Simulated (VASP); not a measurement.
# CoPd (R-3m) in VASP: a series of runs

Runs on CoPd. Level: PBEsol. Tasks: single point.

All numbers are computed with VASP 6.6.1; they aren't measurements. Logs are shortened: lines on timing, memory, paths and dates and some standing lists are left out, and cuts for length are marked.

## (1) The cell of the first run

Symmetry: R-3m, No. 166, trigonal system. Conventional cell: a = 2.692 Å, b = 2.692 Å, c = 12.882 Å, α = 90.00°, β = 90.00°, γ = 120.00°. Co (site symmetry -3m) has 6 Pd at 2.65 Å and 6 Co at 2.69 Å within 3.5 Å. Within 3.5 Å of Pd (site symmetry -3m) lie 6 Co at 2.65 Å and 6 Pd at 2.69 Å.

## (2) Single point, PBEsol, collinear spin, ferromagnetic start

Contents of INCAR:

```
SYSTEM = CoPd
PREC = Accurate
ENCUT = 520
EDIFF = 1E-6
ISMEAR = -1
SIGMA = 0.1
LREAL = .FALSE.
LASPH = .TRUE.
NELM = 150
ALGO = Normal
ISIF = 2
LWAVE = .FALSE.
LCHARG = .FALSE.
ISPIN = 2
MAGMOM = 1.636 0.194
LORBIT = 11
NUPDOWN = 1.83
LMAXMIX = 4
GGA = PS
NBANDS = 20
```

Contents of KPOINTS:

```
regular mesh
0
G
  14 14 14
  0 0 0
```

Contents of POSCAR:

```
CoPd
1.0
    1.3459330638      0.7770748167      4.2939193827
   -1.3459330638      0.7770748167      4.2939193827
    0.0000000000     -1.5541496334      4.2939193827
Co Pd
1 1
Direct
    0.0000000000      0.0000000000      0.0000000000
    0.5000000000      0.5000000000      0.5000000000
```

Potentials or basis: VASP PAW PBE potentials, release 64 (Co, Pd).

Launch:

```console
> cat potpaw_PBE.64/Co/POTCAR potpaw_PBE.64/Pd/POTCAR > POTCAR
> mpirun -np 1 vasp_std > vasp.out
```

OUTCAR:

```text
SYSTEM = CoPd
   PREC = Accurate
   ENCUT = 520
   EDIFF = 1E-6
   ISMEAR = -1
   LREAL = .FALSE.
   LASPH = .TRUE.
   NELM = 150
   ISIF = 2
   ISPIN = 2
   LORBIT = 11
   NUPDOWN = 1.83
   GGA = PS

 ion  position               nearest neighbor table
   1  0.000  0.000  0.000-   2 2.65   2 2.65   2 2.65   2 2.65   2 2.65   2 2.65
   2  0.500  0.500  0.500-   1 2.65   1 2.65   1 2.65   1 2.65   1 2.65   1 2.65

  LATTYP: Found a trigonal (rhomboedric) cell.
 ALAT       =     4.5665221721
 COS(alpha) =     0.8262576152

  Lattice vectors:

 A1 = (   1.3459330638,   0.7770748167,   4.2939193827)
 A2 = (  -1.3459330638,   0.7770748167,   4.2939193827)
 A3 = (   0.0000000000,  -1.5541496334,   4.2939193827)

Analysis of symmetry for initial positions (statically):
=====================================================================
 Subroutine PRICEL returns:
 Original cell was already a primitive cell.

 Routine SETGRP: Setting up the symmetry group for a
 trigonal (rhombohedral) supercell.

 Subroutine GETGRP returns: Found 12 space group operations
 (whereof 12 operations were pure point group operations)
 out of a pool of 12 trial point group operations.

The static configuration has the point symmetry D_3d.

Analysis of symmetry for dynamics (positions and initial velocities):
=====================================================================
 Subroutine PRICEL returns:
 Original cell was already a primitive cell.

 Routine SETGRP: Setting up the symmetry group for a
 trigonal (rhombohedral) supercell.

 Subroutine GETGRP returns: Found 12 space group operations
 (whereof 12 operations were pure point group operations)
 out of a pool of 12 trial point group operations.

The dynamic configuration has the point symmetry D_3d.

Analysis of structural, dynamic, and magnetic symmetry:
=====================================================================
 Subroutine PRICEL returns:
 Original cell was already a primitive cell.

 Routine SETGRP: Setting up the symmetry group for a
 trigonal (rhombohedral) supercell.

 Subroutine GETGRP returns: Found 12 space group operations
 (whereof 12 operations were pure point group operations)
 out of a pool of 12 trial point group operations.

The overall configuration has the point symmetry D_3d.

 Subroutine INISYM returns: Found 12 space group operations
 (whereof 12 operations are pure point group operations),
 and found     1 'primitive' translations

----------------------------------------------------------------------------------------

                                     Primitive cell

  volume of cell :      26.9458

  direct lattice vectors                    reciprocal lattice vectors
     1.345933064  0.777074817  4.293919383     0.371489499  0.214479562  0.077629155
    -1.345933064  0.777074817  4.293919383    -0.371489499  0.214479562  0.077629155
     0.000000000 -1.554149633  4.293919383     0.000000000 -0.428959125  0.077629155

  length of vectors
     4.566522172  4.566522172  4.566522172     0.435926848  0.435926848  0.435926848

  position of ions in fractional coordinates (direct lattice)
     0.000000000  0.000000000  0.000000000
     0.500000000  0.500000000  0.500000000

  ion indices of the primitive-cell ions
   primitive index   ion index
                 1           1
                 2           2

----------------------------------------------------------------------------------------

 KPOINTS: regular mesh

Automatic generation of k-mesh.
 Grid dimensions read from file:
 generate k-points for:   14   14   14

 Generating k-lattice:

  Cartesian coordinates                     Fractional coordinates (reciprocal lattice)
     0.026534964  0.015319969  0.005544940     0.071428571  0.000000000 -0.000000000
    -0.026534964  0.015319969  0.005544940     0.000000000  0.071428571 -0.000000000
     0.000000000 -0.030639937  0.005544940    -0.000000000 -0.000000000  0.071428571

  Length of vectors
     0.031137632  0.031137632  0.031137632

  Shift w.r.t. Gamma in fractional coordinates (k-lattice)
     0.000000000  0.000000000  0.000000000

 Subroutine IBZKPT returns following result:
 ===========================================

 Found    288 irreducible k-points:

 Following reciprocal coordinates:
            Coordinates               Weight
  0.000000  0.000000  0.000000      1.000000
  0.071429 -0.000000 -0.000000      6.000000
  0.142857 -0.000000  0.000000      6.000000
  0.214286 -0.000000 -0.000000      6.000000
  0.285714 -0.000000 -0.000000      6.000000
  0.357143  0.000000  0.000000      6.000000
[... 16 lines left out ...]
  0.214286  0.142857 -0.000000     12.000000
  0.285714  0.142857  0.000000     12.000000
 [... further k-points ...]
   k-points           NKPTS =    288   k-points in BZ     NKDIM =    288   number of bands    NBANDS=     20
   number of dos      NEDOS =    301   number of ions     NIONS =      2
   total plane-waves  NPLWV =  46656
   dimension x,y,z NGX =    36 NGY =   36 NGZ =   36
   dimension x,y,z NGXF=    72 NGYF=   72 NGZF=   72
   ions per type =               1   1
   NGX,Y,Z   is equivalent  to a cutoff of  13.11, 13.11, 13.11 a.u.
   NGXF,Y,Z  is equivalent  to a cutoff of  26.21, 26.21, 26.21 a.u.
 SYSTEM =  CoPd
   PREC   = accura    normal or accurate (medium, high low for compatibility)
   ISTART =      0    job   : 0-new  1-cont  2-samecut
   ICHARG =      2    charge: 1-file 2-atom 10-const
   ISPIN  =      2    spin polarized calculation?
   LNONCOLLINEAR =      F non collinear calculations
   LSORBIT =      F    spin-orbit coupling
   LASPH  =      T    aspherical Exc in radial PAW
   ENCUT  =  520.0 eV  38.22 Ry    6.18 a.u.   8.49  8.49  8.49*2*pi/ulx,y,z
   NELM   =    150;   NELMIN=  2; NELMDL= -5     # of ELM steps
   EDIFF  = 0.1E-05   stopping-criterion for ELM
   LREAL  =      F    real-space projection
   EDIFFG = 0.1E-04   stopping-criterion for IOM
   NSW    =      0    number of steps for IOM
   IBRION =     -1    ionic relax: 0-MD 1-quasi-New 2-CG
   NFREE  =      0    steps in history (QN), initial steepest desc. (CG)
   ISIF   =      2    stress and relaxation
   ISYM   =      2    0-nonsym 1-usesym 2-fastsym
   POTIM  = 0.5000    time-step for ionic-motion
   TEBEG  =    0.0;   TEEND  =   0.0 temperature during run
   PSTRESS=    0.0 pullay stress
   NELECT =      19.0000    total number of electrons
   NUPDOWN=       1.8300    fix difference up-down
   EMIN   =  10.00;   EMAX   =-10.00  energy-range for DOS
   EFERMI =   0.00;   METHOD = LEGACY
   ISMEAR =    -1;   SIGMA  =   0.10  broadening in eV -4-tet -1-fermi 0-gaus
   EFERMI_NEDOS =   21; number of points for ismear=-14 and -15
   IALGO  =     38    algorithm
   IMIX   =      4    mixing-type and parameters
     AMIX     =   0.40;   BMIX     =  1.00
     AMIX_MAG =   1.60;   BMIX_MAG =  1.00
  volume/ion in A,a.u.               =      13.47        90.92
  Fermi-wavevector in a.u.,A,eV,Ry     =   1.457121  2.753559 28.887903  2.123201
  Thomas-Fermi vector in A             =   2.573959
   LORBIT       =     11    0 simple, 1 ext, 2 COOP (PROOUT), +10 PAW based schemes
   GGA     = PS    functional components
   LHFCALC =     F    Hartree Fock is set to
   AEXX    =    0.0000 exact exchange contribution
   IVDW    =     0    specifies the selected vdW correction
   LEPSILON=     F    determine dielectric tensor
   LRPA    =     F    only Hartree local field effects (RPA)
 spin polarized calculation
  energy-cutoff  :      520.00
  volume of cell :       26.95
 maximum number of plane-waves:       739
 NGX is ok and might be reduce to    36
   NGX = 17   NGY = 17   NGZ = 17

 number of electron      18.9999998 magnetization       1.8300000

 Free energy of the ion-electron system (eV)
  ---------------------------------------------------
  ext. energy  EPLUGINS =         0.00000000
  ---------------------------------------------------
  free energy    TOTEN  =       -13.42673804 eV

  energy without entropy =      -13.33195993  energy(sigma->0) =      -13.37934898

 E-fermi :   9.5247     XC(G=0): -13.1587

 val. band max:        9.5231555016   @ k =  -0.1429   0.0714   0.0000
 cond. band min:       9.0756292201   @ k =   0.5000   0.5000   0.0714
 fundamental gap:     -0.4475262815
 Fermi energy:         9.0755777776

 spin component 1

 k-point     1 :       0.0000    0.0000    0.0000
  band No.  band energies     occupation
      1       1.4137      1.00000
      2       3.9012      1.00000
      3       6.0812      1.00000
      4       6.0812      1.00000
      5       6.7273      1.00000
      6       6.7273      1.00000
[... 12 lines left out ...]
     19      33.0742      0.00000
     20      33.7948      0.00000
[... 507 lines left out ...]
 k-point    24 :       0.2857    0.1429    0.0000
  band No.  band energies     occupation
      1       3.2946      1.00000
      2       4.9942      1.00000
      3       5.4204      1.00000
      4       5.6870      1.00000
      5       6.6379      1.00000
      6       6.7100      1.00000
[... 12 lines left out ...]
     19      32.0096      0.00000
     20      32.2281      0.00000

 [... further k-points ...]

 spin component 2

 k-point     1 :       0.0000    0.0000    0.0000
  band No.  band energies     occupation
      1       1.4227      1.00000
      2       4.0944      1.00000
      3       6.2540      1.00000
      4       6.2540      1.00000
      5       7.5494      1.00000
      6       7.5494      1.00000
[... 12 lines left out ...]
     19      32.9897      0.00000
     20      33.7305      0.00000
[... 507 lines left out ...]
 k-point    24 :       0.2857    0.1429    0.0000
  band No.  band energies     occupation
      1       3.3312      1.00000
      2       5.1947      1.00000
      3       5.5413      1.00000
      4       5.9180      1.00000
      5       7.2586      1.00000
      6       7.7301      1.00000
[... 12 lines left out ...]
     19      32.0401      0.00000
     20      32.2942      0.00000

 [... further k-points ...]

------------------------ aborting loop because EDIFF is reached ----------------------------------------

  FORCE on cell =-STRESS in cart. coord.  units (eV):
  Direction    XX          YY          ZZ          XY          YZ          ZX
  --------------------------------------------------------------------------------------
  -------------------------------------------------------------------------------------
  Total       -1.9462665     -1.9462665     -1.6680404      0.0000000      0.0000000      0.0000000
  in kB     -115.7234737   -115.7234737    -99.1803664      0.0000000      0.0000000      0.0000000
  external PRESSURE =    -110.2091046 kB  Pullay stress =       0.0000000 kB

 VOLUME and BASIS-vectors are now :
 -----------------------------------------------------------------------------
  energy-cutoff  :      520.00
  volume of cell :       26.95
      direct lattice vectors                 reciprocal lattice vectors
     1.345933064  0.777074817  4.293919383     0.371489499  0.214479562  0.077629155
    -1.345933064  0.777074817  4.293919383    -0.371489499  0.214479562  0.077629155
     0.000000000 -1.554149633  4.293919383     0.000000000 -0.428959125  0.077629155

 POSITION                                       TOTAL-FORCE (eV/Angst)
 -----------------------------------------------------------------------------------
      0.00000      0.00000      0.00000         0.000000      0.000000     -0.000000
      0.00000      0.00000      6.44088         0.000000     -0.000000      0.000000
 -----------------------------------------------------------------------------------
    total drift:                                0.000000     -0.000000      0.000000

  FREE ENERGIE OF THE ION-ELECTRON SYSTEM (eV)
  ---------------------------------------------------
  free  energy   TOTEN  =       -13.4267380368 eV

  energy  without entropy=      -13.3319599282  energy(sigma->0) =      -13.37934898

 total charge

# of ion       s       p       d       tot
------------------------------------------
    1        0.413   0.379   7.186   7.978
    2        0.527   0.566   8.465   9.558
--------------------------------------------------
tot          0.940   0.945  15.651  17.536

 magnetization (x)

# of ion       s       p       d       tot
------------------------------------------
    1       -0.011  -0.026   1.817   1.780
    2       -0.014  -0.048   0.147   0.086
--------------------------------------------------
tot         -0.025  -0.074   1.964   1.866
```

It took 18 min on 1 thread of Intel Xeon 8259CL, shared host; peak memory 0.43 GiB.

What came out:

```
Free energy                                           : -13.4267 eV
Pressure                                              : -11.0 GPa
Net moment                                            : 1.83 μB per cell
Site moments                                          : Co +1.78; Pd +0.09 μB
Valence electrons inside the program's atomic spheres : Co 7.98; Pd 9.56
```

Stress tensor (GPa, compression positive):
```
-11.57   0.00   0.00
  0.00 -11.57   0.00
  0.00   0.00  -9.92
```

Caveat: the cell stands under tension; the PAW data sets were made with another functional, which shifts forces and pressure a little; the total moment is fixed, so each spin has its own Fermi level and the state may be an excited one.

## (3) Single point, PBEsol, collinear spin, ferromagnetic start

Contents of INCAR:

```
SYSTEM = CoPd
  PREC = Accurate
  ENCUT = 520
  EDIFF = 1E-7
  ISMEAR = -1
  SIGMA = 0.1
  LREAL = .False.
  LASPH = .True.
  NELM = 150
  ALGO = Normal
  ISIF = 2
  LWAVE = .False.
  LCHARG = .False.
  ISPIN = 2
  MAGMOM = 2.118 0.252
  LORBIT = 11
  NUPDOWN = 2.37
  LMAXMIX = 4
  GGA = PS
  NBANDS = 20
```

Contents of KPOINTS:

```
regular mesh
0
Gamma
  14 14 14
  0 0 0
```

POSCAR is that of step 2.

Potentials or basis: VASP PAW PBE potentials, release 64 (Co, Pd).

Launch:

```console
> cat potpaw_PBE.64/Co/POTCAR potpaw_PBE.64/Pd/POTCAR > POTCAR
> mpirun -np 1 vasp_std > vasp.out
```

It took 20 min on 1 thread of Intel Xeon 8259CL, shared host; peak memory 0.44 GiB.

It converged, with:

| Property | Result |
| --- | --- |
| Free energy | -13.4483 eV |
| Pressure | -9.3 GPa |
| Net moment | 2.37 μB per cell |
| Site moments | Co +2.01; Pd +0.38 μB |
| Valence electrons inside the program's atomic spheres | Co 7.96; Pd 9.57 |

Stress tensor (GPa, compression positive):
```
-9.56  0.00  0.00
 0.00 -9.56  0.00
 0.00  0.00 -8.92
```

Caveat: the cell stands under tension; the PAW data sets were made with another functional, which shifts forces and pressure a little; the total moment is fixed, so each spin has its own Fermi level and the state may be an excited one.
